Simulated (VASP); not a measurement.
## Si: single point with PBE

The system is Si.

```xyz
2
Lattice="0.0000 2.6477 2.8476 2.6477 0.0000 2.8476 2.6477 2.6477 0.0000" Properties=species:S:1:pos:R:3 pbc="T T T"
Si    2.6477    2.6477    2.8476
Si    3.9715    3.9715    4.2714
```

```json
{
  "Program": "VASP 6.6.1",
  "Task": "single point",
  "Functional": "PBE",
  "Potentials or basis": "VASP PAW PBE potentials, release 64 (Si)",
  "Cutoff": "520 eV",
  "k mesh": "10 × 10 × 10",
  "Occupations": "gaussian, width 0.05 eV",
  "Spin": "no spin polarisation",
  "Dipole correction": "no",
  "Further INCAR settings": "ALGO = Normal; EDIFF = 1e-07; NBANDS = 11"
}
```

```json
{
 "Pressure": "2.1 GPa",
 "Band gap on the k mesh": "0.18 eV (least direct gap 2.17 eV)"
}
```

Stress tensor (GPa, compression positive):
```
 4.70  0.00  0.00
 0.00  4.70  0.00
 0.00  0.00 -3.20
```

Levels at points of the mesh, in eV from the valence-band top:
```tsv
k point	band 1	band 2	band 3	band 4	band 5	band 6	band 7	band 8
(0.00, 0.00, 0.00)	-12.17	-0.56	0.00	0.00	2.31	2.31	2.57	3.13
(0.50, 0.00, 0.00)	-9.82	-7.17	-1.75	-1.02	1.15	3.10	3.44	7.59
(0.50, 0.50, 0.00)	-8.30	-8.30	-2.66	-2.66	0.91	0.91	9.99	9.99
(0.50, 0.00, 0.50)	-7.86	-7.86	-3.22	-3.22	0.33	0.33	9.32	9.32
```

Wall time 74 s on 1 thread of AMD EPYC 7R13 (shared host), peak memory 0.15 GiB.

A k mesh can miss the band edges.
